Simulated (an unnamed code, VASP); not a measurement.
# Cross-check of AgBr between VASP and the unnamed code

Aim: how closely do two programs agree when they are given the same cell, functional and k mesh? The cell is taken from a series of VASP runs on this material, whose earlier steps may have relaxed, scaled or displaced it; both programs get it as it stands.

Program: the unnamed code. Level of theory: plane waves, with VASP 6.6.1 beside it; band structure at LDA, single point at LDA and band structure at LDA, spin-orbit coupling. Results are calculated unless marked as measured.

**1. The structure**

The structure is cubic, space group F-43m (No. 216). The conventional cell has a = 6.240 Å, b = 6.240 Å, c = 6.240 Å, α = 90.00°, β = 90.00°, γ = 90.00°. Nearest to Ag lie 4 Br at 2.70 Å. Br has 4 Ag at 2.70 Å nearest. Farther neighbours and most contacts between anions are not listed.

**2. VASP: band structure, LDA**

The same path points are solved in both programs, so levels can be compared one by one.

Lines of VASP's logs that name or quote its potential files are left out.

The input, INCAR:

```
SYSTEM = AgBr
PREC = Accurate
ENCUT = 400
EDIFF = 1E-06
NELM = 100
ISMEAR = 0
SIGMA = 0.02
LREAL = .FALSE.
ALGO = Normal
GGA = CA
NBANDS = 21
LASPH = .TRUE.
LORBIT = 11
LWAVE = .FALSE.
LCHARG = .FALSE.
KPAR = 4
ISIF = 2
```

The input, POSCAR:

```
AgBr
1.0
    0.0000000000      3.1198960000      3.1198960000
    3.1198960000      0.0000000000      3.1198960000
    3.1198960000      3.1198960000      0.0000000000
Ag Br
1 1
Direct
    0.0000000000      0.0000000000      0.0000000000
    0.7500000000      0.7500000000      0.7500000000
```

The input, KPOINTS:

```
Automatic mesh
0
Gamma
12 12 12
0 0 0
```

The input, KPOINTS_OPT:

```
Line mode
24
Line-mode
Reciprocal
  0.00000000   0.00000000   0.00000000 GAMMA
  0.50000000   0.00000000   0.50000000 X

  0.50000000   0.00000000   0.50000000 X
  0.50000000   0.25000000   0.75000000 W

  0.50000000   0.25000000   0.75000000 W
  0.37500000   0.37500000   0.75000000 K

  0.37500000   0.37500000   0.75000000 K
  0.00000000   0.00000000   0.00000000 GAMMA

  0.00000000   0.00000000   0.00000000 GAMMA
  0.50000000   0.50000000   0.50000000 L

  0.50000000   0.50000000   0.50000000 L
  0.62500000   0.25000000   0.62500000 U

  0.62500000   0.25000000   0.62500000 U
  0.50000000   0.25000000   0.75000000 W

  0.50000000   0.25000000   0.75000000 W
  0.50000000   0.50000000   0.50000000 L

  0.50000000   0.50000000   0.50000000 L
  0.37500000   0.37500000   0.75000000 K

  0.62500000   0.25000000   0.62500000 U
  0.50000000   0.00000000   0.50000000 X
```

PAW data sets: Ag and Br (LDA family, release 64).

The run is started by

```
> mpirun -np 4 vasp_std
```

Numbers of over 12 decimals in the logs are rounded to 6 here.

Log:

```text
[banner, memory and clock lines left out]
running    4 mpi-ranks, on    1 nodes
 distrk:  each k-point on    1 cores,    4 groups
 distr:  one band on    1 cores,    1 groups

 POSCAR found type information on POSCAR AgBr
 POSCAR found :  2 types and       2 ions
 LDA part: xc-table for (Slater(with rela. corr.)+CA(PZ))
 , standard interpolation
 POSCAR, INCAR and KPOINTS ok, starting setup
 FFT: planning ... GRIDC
 FFT: planning ... GRID_SOFT
 FFT: planning ... GRID
 WAVECAR not read
 entering main loop
       N       E                     dE             d eps       ncg     rms          rms(c)
DAV:   1     0.833927736580E+02    0.83393E+02   -0.66665E+03  3192   0.590E+02
DAV:   2    -0.288287537405E+01   -0.86276E+02   -0.79816E+02  3473   0.157E+02
DAV:   3    -0.636390477790E+01   -0.34810E+01   -0.34583E+01  3605   0.314E+01
DAV:   4    -0.638923718239E+01   -0.25332E-01   -0.25329E-01  3394   0.289E+00
DAV:   5    -0.638955173698E+01   -0.31455E-03   -0.31455E-03  3659   0.325E-01    0.516E+00
DAV:   6    -0.628776180832E+01    0.10179E+00   -0.13290E-01  3327   0.477E+00    0.375E+00
DAV:   7    -0.628107697569E+01    0.66848E-02   -0.30617E-02  3589   0.907E-01    0.153E+00
DAV:   8    -0.627943092663E+01    0.16460E-02   -0.20925E-03  3484   0.333E-01    0.195E-01
DAV:   9    -0.627935543812E+01    0.75489E-04   -0.23219E-04  3537   0.150E-01    0.355E-02
DAV:  10    -0.627936068026E+01   -0.52421E-05   -0.95388E-06  3512   0.343E-02    0.147E-02
DAV:  11    -0.627936408610E+01   -0.34058E-05   -0.44846E-06  3460   0.111E-02    0.411E-03
DAV:  12    -0.627936394558E+01    0.14052E-06   -0.17792E-07  2110   0.354E-03
   1 F= -.62793639E+01 E0= -.62793639E+01  d E =-.204911E-40
 Start KPOINTS_OPT (optional k-point list driver)
k-point batch [1-72\240]
       N       E                     dE             ncg
DAV:   1     0.310970229967E+04   -0.28127E+05     3088
DAV:   2    -0.321267436554E+04   -0.63224E+04     3490
DAV:   3    -0.346535170302E+04   -0.25268E+03     3618
DAV:   4    -0.346722725618E+04   -0.18756E+01     3510
DAV:   5    -0.346725260862E+04   -0.25352E-01     3713
DAV:   6    -0.346725316746E+04   -0.55883E-03     3570
DAV:   7    -0.346725318182E+04   -0.14362E-04     3659
DAV:   8    -0.346725318219E+04   -0.37300E-06     2575
[...]
k-point batch [217-240\240]
       N       E                     dE             ncg
DAV:   1     0.244545656652E+05   -0.11508E+05     1056
DAV:   2     0.224259982476E+05   -0.20286E+04     1144
DAV:   3     0.223496159915E+05   -0.76382E+02     1211
DAV:   4     0.223490500280E+05   -0.56596E+00     1153
DAV:   5     0.223490423400E+05   -0.76880E-02     1224
DAV:   6     0.223490421719E+05   -0.16811E-03     1168
DAV:   7     0.223490421676E+05   -0.43143E-05     1179
DAV:   8     0.223490421674E+05   -0.12137E-06      880
```

From OUTCAR (step 2):

```text
ion  position               nearest neighbor table
   1  0.000  0.000  0.000-   2 2.70   2 2.70   2 2.70   2 2.70
   2  0.750  0.750  0.750-   1 2.70   1 2.70   1 2.70   1 2.70

  LATTYP: Found a face centered cubic cell.
 ALAT       =     6.2397920000

 Subroutine GETGRP returns: Found 24 space group operations
 (whereof 24 operations were pure point group operations)

The static configuration has the point symmetry T_d .

 Found     72 irreducible k-points:

   k-points           NKPTS =     72   k-points in BZ     NKDIM =     72   number of bands    NBANDS=     21

   dimension x,y,z NGX =    30 NGY =   30 NGZ =   30
   dimension x,y,z NGXF=    60 NGYF=   60 NGZF=   60

   ENCUT  =  400.0 eV  29.40 Ry    5.42 a.u.   7.20  7.20  7.20*2*pi/ulx,y,z

   NELECT =      18.0000    total number of electrons

 k-points in reciprocal lattice and weights: Automatic mesh
   0.00000000  0.00000000  0.00000000       0.001
   0.08333333  0.00000000  0.00000000       0.005
   0.16666667  0.00000000  0.00000000       0.005
   0.25000000  0.00000000  0.00000000       0.005
   0.33333333  0.00000000  0.00000000       0.005
   0.41666667  0.00000000  0.00000000       0.005
   0.50000000  0.00000000  0.00000000       0.002
   0.08333333  0.08333333  0.00000000       0.003
   0.16666667  0.08333333  0.00000000       0.014
[...]
-0.33333333  0.50000000  0.16666667       0.007
  -0.25000000  0.50000000  0.25000000       0.003

 average (electrostatic) potential at core
       1 -76.1352       2 -70.1136

 E-fermi :   1.4010

 k-point     1 :       0.0000    0.0000    0.0000
  band No.  band energies     occupation
    ...
      5      -1.2432      2.00000
      6      -1.2432      2.00000
      7       1.2189      2.00000
      8       1.2189      2.00000
      9       1.2189      2.00000
     10       2.0315      0.00000
     11       8.2798      0.00000
     12       8.2798      0.00000
     13       8.2798      0.00000
     14      12.0540      0.00000
    ...

 k-point     2 :       0.0833    0.0000    0.0000
  band No.  band energies     occupation
    ...
      5      -1.2455      2.00000
      6      -1.2455      2.00000
      7       0.8999      2.00000
      8       1.1790      2.00000
      9       1.1790      2.00000
     10       2.3812      0.00000
     11       8.0659      0.00000
     12       8.3519      0.00000
     13       8.3519      0.00000
     14      12.4177      0.00000
    ...

 k-point     3 :       0.1667    0.0000    0.0000
  band No.  band energies     occupation
    ...
      5      -1.2484      2.00000
      6      -1.2484      2.00000
      7       0.3756      2.00000
      8       1.0698      2.00000
      9       1.0698      2.00000
     10       2.9754      0.00000
     11       7.6792      0.00000
     12       8.5237      0.00000
     13       8.5237      0.00000
     14      12.1027      0.00000
    ...

  Total       -1.3815859     -1.3815859     -1.3815859      0.0000000      0.0000000     -0.0000000
  in kB      -36.4450141    -36.4450141    -36.4450141      0.0000000      0.0000000     -0.0000000
  external PRESSURE =     -36.4450141 kB  Pullay stress =       0.0000000 kB

  energy-cutoff  :      400.00
  volume of cell :       60.74
      direct lattice vectors                 reciprocal lattice vectors
     0.000000000  3.119896000  3.119896000    -0.160261752  0.160261752  0.160261752
     3.119896000  0.000000000  3.119896000     0.160261752 -0.160261752  0.160261752
     3.119896000  3.119896000  0.000000000     0.160261752  0.160261752 -0.160261752

 POSITION                                       TOTAL-FORCE (eV/Angst)
 -----------------------------------------------------------------------------------
      0.00000      0.00000      0.00000        -0.000000     -0.000000     -0.000000
      4.67984      4.67984      4.67984         0.000000      0.000000      0.000000
 -----------------------------------------------------------------------------------
    total drift:                               -0.000000     -0.000000     -0.000000

  FREE ENERGIE OF THE ION-ELECTRON SYSTEM (eV)
  ---------------------------------------------------
  free  energy   TOTEN  =        -6.2793639456 eV

  energy  without entropy=       -6.2793639456  energy(sigma->0) =       -6.27936395

 total charge
# of ion       s       p       d       tot
------------------------------------------
    1        0.265   0.191   9.318   9.775
    2        1.607   3.177   0.030   4.815
--------------------------------------------------
tot          1.873   3.368   9.348  14.589

[... 3 further parts left out ...]
```

The run ends at a pressure of -3.64 GPa.

**3. The unnamed code: band structure, LDA**

The unnamed code runs on its default PAW (the set named soft_2) files.

The same cell, functional (in two slightly different forms), mesh and smearing now go to the unnamed code, which takes its cutoff from its data sets.

The input, input.yaml:

```yaml
crystal:
  lattice:
    - [0.0, 3.119896, 3.119896]
    - [3.119896, 0.0, 3.119896]
    - [3.119896, 3.119896, 0.0]
  atoms:
    - { symbol: Ag, position: [0.0, 0.0, 0.0] }
    - { symbol: Br, position: [0.75, 0.75, 0.75] }
hamiltonian:
  xc: lda
  pseudopotentials: { kind: paw }
kpoints:
  mp_grid: { grid: [12, 12, 12] }
  band_path:
    path:
      - [0.0, 0.0, 0.0]
      - [0.17391, 0.0, 0.17391]
      - [0.34783, 0.0, 0.34783]
      - [0.5, 0.0, 0.5]
      - [0.5, 0.08696, 0.58696]
      - [0.5, 0.18478, 0.68478]
      - [0.49457, 0.25543, 0.75]
      - [0.45109, 0.29891, 0.75]
      - [0.40761, 0.34239, 0.75]
      - [0.34239, 0.34239, 0.68478]
      - [0.21196, 0.21196, 0.42391]
      - [0.08152, 0.08152, 0.16304]
      - [0.04348, 0.04348, 0.04348]
      - [0.23913, 0.23913, 0.23913]
      - [0.41304, 0.41304, 0.41304]
      - [0.5163, 0.46739, 0.5163]
      - [0.55978, 0.38043, 0.55978]
      - [0.6087, 0.28261, 0.6087]
      - [0.60326, 0.25, 0.64674]
      - [0.55978, 0.25, 0.69022]
      - [0.5163, 0.25, 0.7337]
      - [0.5, 0.30435, 0.69565]
      - [0.5, 0.3913, 0.6087]
      - [0.5, 0.47826, 0.52174]
      - [0.47283, 0.47283, 0.55435]
      - [0.42391, 0.42391, 0.65217]
      - [0.38043, 0.38043, 0.73913]
      - [0.59239, 0.18478, 0.59239]
      - [0.54891, 0.09783, 0.54891]
      - [0.5, 0.0, 0.5]
    npoints: 1
scf:
  occupations: { method: gaussian, width: 0.02 }
  n_extra_bands: 7
output:
  forces: true
  stress: true
  eigenvalues: true
  write_density: true
  write_potential: true
  elf: true
  volumetric_format: npy
```

The run is started by

```
> dft run input.yaml --threads 2 --pin off --max-ram 4608MiB --backend cpu --events-out ev --progress --plain --runs-dir out
```

Log:

```text
scf.n_extra_bands = 7 over 13 filled bands (N_el = 26.0): the run solves 20 bands
Engine: dft, aarch64-unknown-linux-gnu
Pseudopotentials: kind: paw
Pseudopotential: Ag, paw, valence charge 19, recommended cutoff 420 eV (normal), Ag.paw
Pseudopotential: Br, paw, valence charge 7, recommended cutoff 420 eV (normal), Br.paw
Functional definition: SPW92
  exchange = slater_x
  correlation = pw_c
Crystal: 2 atoms, lattice volume = 60.737 Å³
Basis set: ecut = 420 eV, 1243 PW (Γ)
Bands: 20, of which v1, the nominal top of the filled ones, is band 13 counted from 1 (12 counted from 0)
Symmetry: 24 space group operations
Space group: F-43m (ITA 216), of the structure as read, at distance tolerance 3.9e-5 Å
k-points: 72 of 1728 (time reversal used)
Non-local potential: Ag, projectors of the file, l = 0: 3, l = 1: 2, l = 2: 2, l = 3: 1
Non-local potential: Br, projectors of the file, l = 0: 2, l = 1: 2, l = 2: 2
PAW form: soft (Blöchl's): semilocal exchange-correlation on the pseudo side does not see the compensation charge
PAW frozen core: Ag, regenerated for the run's functional, and the local potential with it (the file was generated under x = pbe(κ = 0.804, μ = 0.219515), c = pbe(β = 0.066725))
PAW frozen core: Br, regenerated for the run's functional, and the local potential with it (the file was generated under x = pbe(κ = 0.804, μ = 0.219515), c = pbe(β = 0.066725))
PAW one-centre angular grid: Ag, 590 points (default); XC on 64 Gauss nodes
PAW one-centre angular grid: Br, 110 points (default); XC on 64 Gauss nodes
Initial density: superposition of atomic densities (neutral atoms: chi_scale 0, normalization atom), corrected by the library's trained network
Initial wavefunctions: pseudopotential atomic-orbital guess
Functional: x = slater, c = lda
SCF iter   1: F=—  HF=-10152.346052 eV  |F-HF|=—  |Δ(HF+E_count)|=         —  Δρ=7.95e-3  dr2=3.40e-2  ethr=1.77e-3  ⟨swp⟩=5.4  Hψ=7011  notcnv=0
preconditioner: auto → none  [insulator: Δε(μ)=0.676 eV  Ē_g=12.316 eV  σ=0.020 eV  W_gap=1.00  n_scr=14 (ndim 8)  ℏωp=20.2 eV  f_vac=0.194  D(μ)=0.00/eV (n_scr^D=0)  ε∞_Penn≈3.7]
SCF iter   2: F=—  HF=-10152.339987 eV  |F-HF|=—  |Δ(HF+E_count)|=   6.06e-3  Δρ=3.96e-3  dr2=6.35e-3  ethr=1.31e-4  ⟨swp⟩=2.5  Hψ=3078  notcnv=0  defer=173
SCF iter   3: F=—  HF=-10152.338268 eV  |F-HF|=—  |Δ(HF+E_count)|=   1.72e-3  Δρ=1.63e-3  dr2=8.31e-4  ethr=2.44e-5  ⟨swp⟩=2.7  Hψ=2385  notcnv=0  defer=173
SCF iter   4: F=—  HF=-10152.338092 eV  |F-HF|=—  |Δ(HF+E_count)|=   1.77e-4  Δρ=4.66e-4  dr2=9.67e-5  ethr=3.20e-6  ⟨swp⟩=2.4  Hψ=1758  notcnv=0  defer=173
SCF iter   5: F=—  HF=-10152.338065 eV  |F-HF|=—  |Δ(HF+E_count)|=   2.70e-5  Δρ=5.19e-5  dr2=9.24e-7  ethr=3.72e-7  ⟨swp⟩=1.6  Hψ=1627  notcnv=0  defer=173
SCF iter   6: F=-10152.338065 eV  HF=-10152.338065 eV  |F-HF|=9.80e-9  |Δ(HF+E_count)|=   6.85e-9  Δρ=9.18e-6  dr2=3.39e-8  ethr=3.85e-10  ⟨swp⟩=14.2  Hψ=10874  notcnv=0
SCF 1 converged in 6 iterations: F = -10152.338065 eV  dr2 = 3.39e-8
  greatest PAW one-centre occupation: 1.002 electrons in one spin orbital (limit 2), on the Ag atom at site 0 (counted from 0), in its partial waves of l = 0
NSCF: frozen V_eff on 30 k-points
SCF converged after 6 iterations
Free energy (F): -10152.338065 eV
Harris-Foulkes:  -10152.338065 eV  (|F-HF|=9.80e-9)
Internal energy: -10152.338065 eV  (E = F + TS)
E sigma→0 (E₀):  -10152.338065 eV
Fermi energy:    5.028233 eV
--- Per-component energies (eV) ---
  E_band       = -448.670152
  E_kinetic    = 660.844570
  E_local      = -3862.984509  (includes V_loc(G=0)·N_el)
  E_nonlocal   = 161.130494
  E_hartree    = 1679.091654
  E_xc         = -442.209673
  E_vxc        = -336.040354  (∫ρ·V_xc dr)
  E_paw        = -5933.996033  (= ΣΔE_a)
  E_vpaw       = -429.814487  (= ΣTr[D̂ρ^β])
  E_aug_tail   = 0.000258  (compensation charges beyond the density's cutoff)
  E_ewald      = -2415.146144
  E_core_change = 0.931319  (= ΣΔE_core)
  E_smearing   = -0.000000  (= −TS)
  E_closure    = 0.000000  (closes the sum)
  Σ components = -10152.338065   (vs F -10152.338065, Δ=0.00e0)
--- Forces (eV/Å), atoms counted from 1 ---
  atom   1  Ag    -0.00000000     0.00000000    -0.00000000
  atom   2  Br     0.00000000    -0.00000000     0.00000000
  max |Σ_I F_I| component: 1.83e-16 eV/Å
--- Stress (GPa, compression-positive) ---
       -3.546497       0.000000      -0.000000
       -0.000000      -3.546497       0.000000
       -0.000000       0.000000      -3.546497
  P = ⅓ Tr σ = -3.5465 GPa (-35.465 kbar)
--- Band table (eV; the first three rows and the last of 72) ---
  k-point 0: bands = [... 9 lower, 2.1842, 4.6346, 4.6346, 4.6346, 5.4213, 11.7042, 11.7042, 11.7042, ... 3 higher]
  k-point 1: bands = [... 9 lower, 2.1821, 4.3131, 4.5949, 4.5949, 5.7745, 11.4869, 11.7762, 11.7762, ... 3 higher]
  k-point 2: bands = [... 9 lower, 2.1792, 3.7903, 4.4860, 4.4860, 6.3695, 11.0954, 11.9480, 11.9480, ... 3 higher]
  k-point 71: bands = [... 9 lower, 2.3948, 2.4786, 2.7181, 3.4019, 9.7014, 10.2598, 11.5740, 12.5308, ... 3 higher]
```

It took 6.9 s on 2 threads of Arm Neoverse V1, shared host; peak memory 0.38 GiB; 14 s of CPU time.

**4. Side by side**

Known differences besides the potentials themselves: the two LDA forms differ slightly; the data sets hold 26 valence electrons in the unnamed code (default PAW (the set named soft_2) files) and 18 in VASP; the cutoff is 420 eV in the unnamed code and 400 eV in VASP; VASP's log shows a relativistic correction to its local exchange, the unnamed code's none. Total energies have different zeros and are not compared.

The two programs side by side:

```tsv
quantity	unnamed code	VASP	difference
pressure (GPa)	-3.55	-3.64	+0.10
gap over the path points (eV)	0.787	0.813	-0.026
```

Levels at points of the path, from each program's valence-band top (eV; 4 filled, then empty):

```tsv
k (reciprocal lattice)	unnamed code	VASP
0.000 0.000 0.000	-2.45 0.00 0.00 0.00 0.79 7.07 7.07	-2.46 0.00 0.00 0.00 0.81 7.06 7.06
0.174 0.000 0.174	-2.42 -0.80 -0.40 -0.40 2.13 5.99 7.62	-2.43 -0.80 -0.40 -0.40 2.16 5.99 7.61
0.348 0.000 0.348	-2.36 -1.60 -1.17 -1.17 3.72 4.90 8.05	-2.37 -1.60 -1.18 -1.18 3.73 4.91 8.05
0.500 0.000 0.500	-2.33 -2.04 -1.52 -1.52 4.08 4.69 8.23	-2.34 -2.04 -1.52 -1.52 4.08 4.71 8.23
0.500 0.087 0.587	-2.35 -2.15 -1.60 -1.41 4.36 4.78 8.14	-2.37 -2.15 -1.61 -1.42 4.36 4.80 8.15
0.500 0.185 0.685	-2.23 -2.23 -1.82 -1.26 5.00 5.19 7.53	-2.24 -2.24 -1.83 -1.27 5.03 5.19 7.53
0.495 0.255 0.750	-2.24 -2.16 -1.91 -1.23 5.07 5.62 6.94	-2.25 -2.17 -1.92 -1.24 5.09 5.62 6.95
0.451 0.299 0.750	-2.30 -2.19 -1.78 -1.22 4.92 5.42 7.27	-2.31 -2.20 -1.79 -1.23 4.95 5.42 7.27
0.408 0.342 0.750	-2.38 -2.21 -1.63 -1.20 4.64 5.30 7.71	-2.39 -2.22 -1.64 -1.20 4.66 5.30 7.71
0.342 0.342 0.685	-2.42 -2.14 -1.59 -1.04 4.53 5.55 7.43	-2.44 -2.15 -1.60 -1.04 4.54 5.56 7.44
```

Among the levels compared at these points, filled levels agree within 12 meV and empty ones within 26 meV. The unnamed code's pressure holds a Pulay correction of 0.02 GPa; VASP's holds none.

**5. The unnamed code: single point, LDA**

A single point gives forces, pressure and levels at one fixed geometry, so differences don't come from the geometry; what else differs is listed under the comparison.

The cell is taken from a series of VASP runs on this material, whose earlier steps may have relaxed, scaled or displaced it; both programs get it as it stands.

input.yaml, the sections that differ from step 3:

```yaml
kpoints:
  mp_grid: { grid: [8, 8, 8] }
scf:
  occupations: { method: gaussian, width: 0.02 }
  n_extra_bands: 4
output:
  forces: true
  stress: true
  eigenvalues: true
# crystal, hamiltonian: as in step 3
```

Log:

```text
[...]
Crystal: 2 atoms, lattice volume = 60.737 Å³
Basis set: ecut = 420 eV, 1243 PW (Γ)
Bands: 17, of which v1, the nominal top of the filled ones, is band 13 counted from 1 (12 counted from 0)
Symmetry: 24 space group operations
[...]
k-points: 29 of 512 (time reversal used)
[...]
P = ⅓ Tr σ = -3.5447 GPa (-35.447 kbar)
--- Band table (eV; the first three rows and the last of 29) ---
  k-point 0: bands = [... 9 lower, 2.1844, 4.6349, 4.6349, 4.6349, 5.4214, 11.7043, 11.7043, 11.7043]
  k-point 1: bands = [... 9 lower, 2.1805, 4.0572, 4.5480, 4.5480, 6.0649, 11.2881, 11.8559, 11.8559]
  k-point 2: bands = [... 9 lower, 2.1837, 3.2622, 4.3351, 4.3351, 6.9468, 10.8549, 12.1036, 12.1036]
  k-point 28: bands = [... 9 lower, 2.3950, 2.4788, 2.7183, 3.4021, 9.7015, 10.2599, 11.5741, 12.5309]
[key lines of the parts left out:]
SCF converged after 6 iterations
Free energy (F): -10152.337933 eV
Fermi energy:    5.028410 eV
```

Run time: 1.8 s. Hardware: 2 threads; peak memory 0.31 GiB.

The run ends at a pressure of -3.54 GPa.

(Part 1 of 2 ends here.)

[Lines on the potential files, build, host, timing and source positions are cut from VASP's logs without a mark.]

[Logs are printed without paths, hosts, clocks, repeated set-up lines and the standing remarks that a program may print on its own settings, such as how far it seeks lower states.]

[Hosts, paths, dates, database ids (printed as entryN), source tags and the programs' standing remarks are cut or masked in the printed files.]
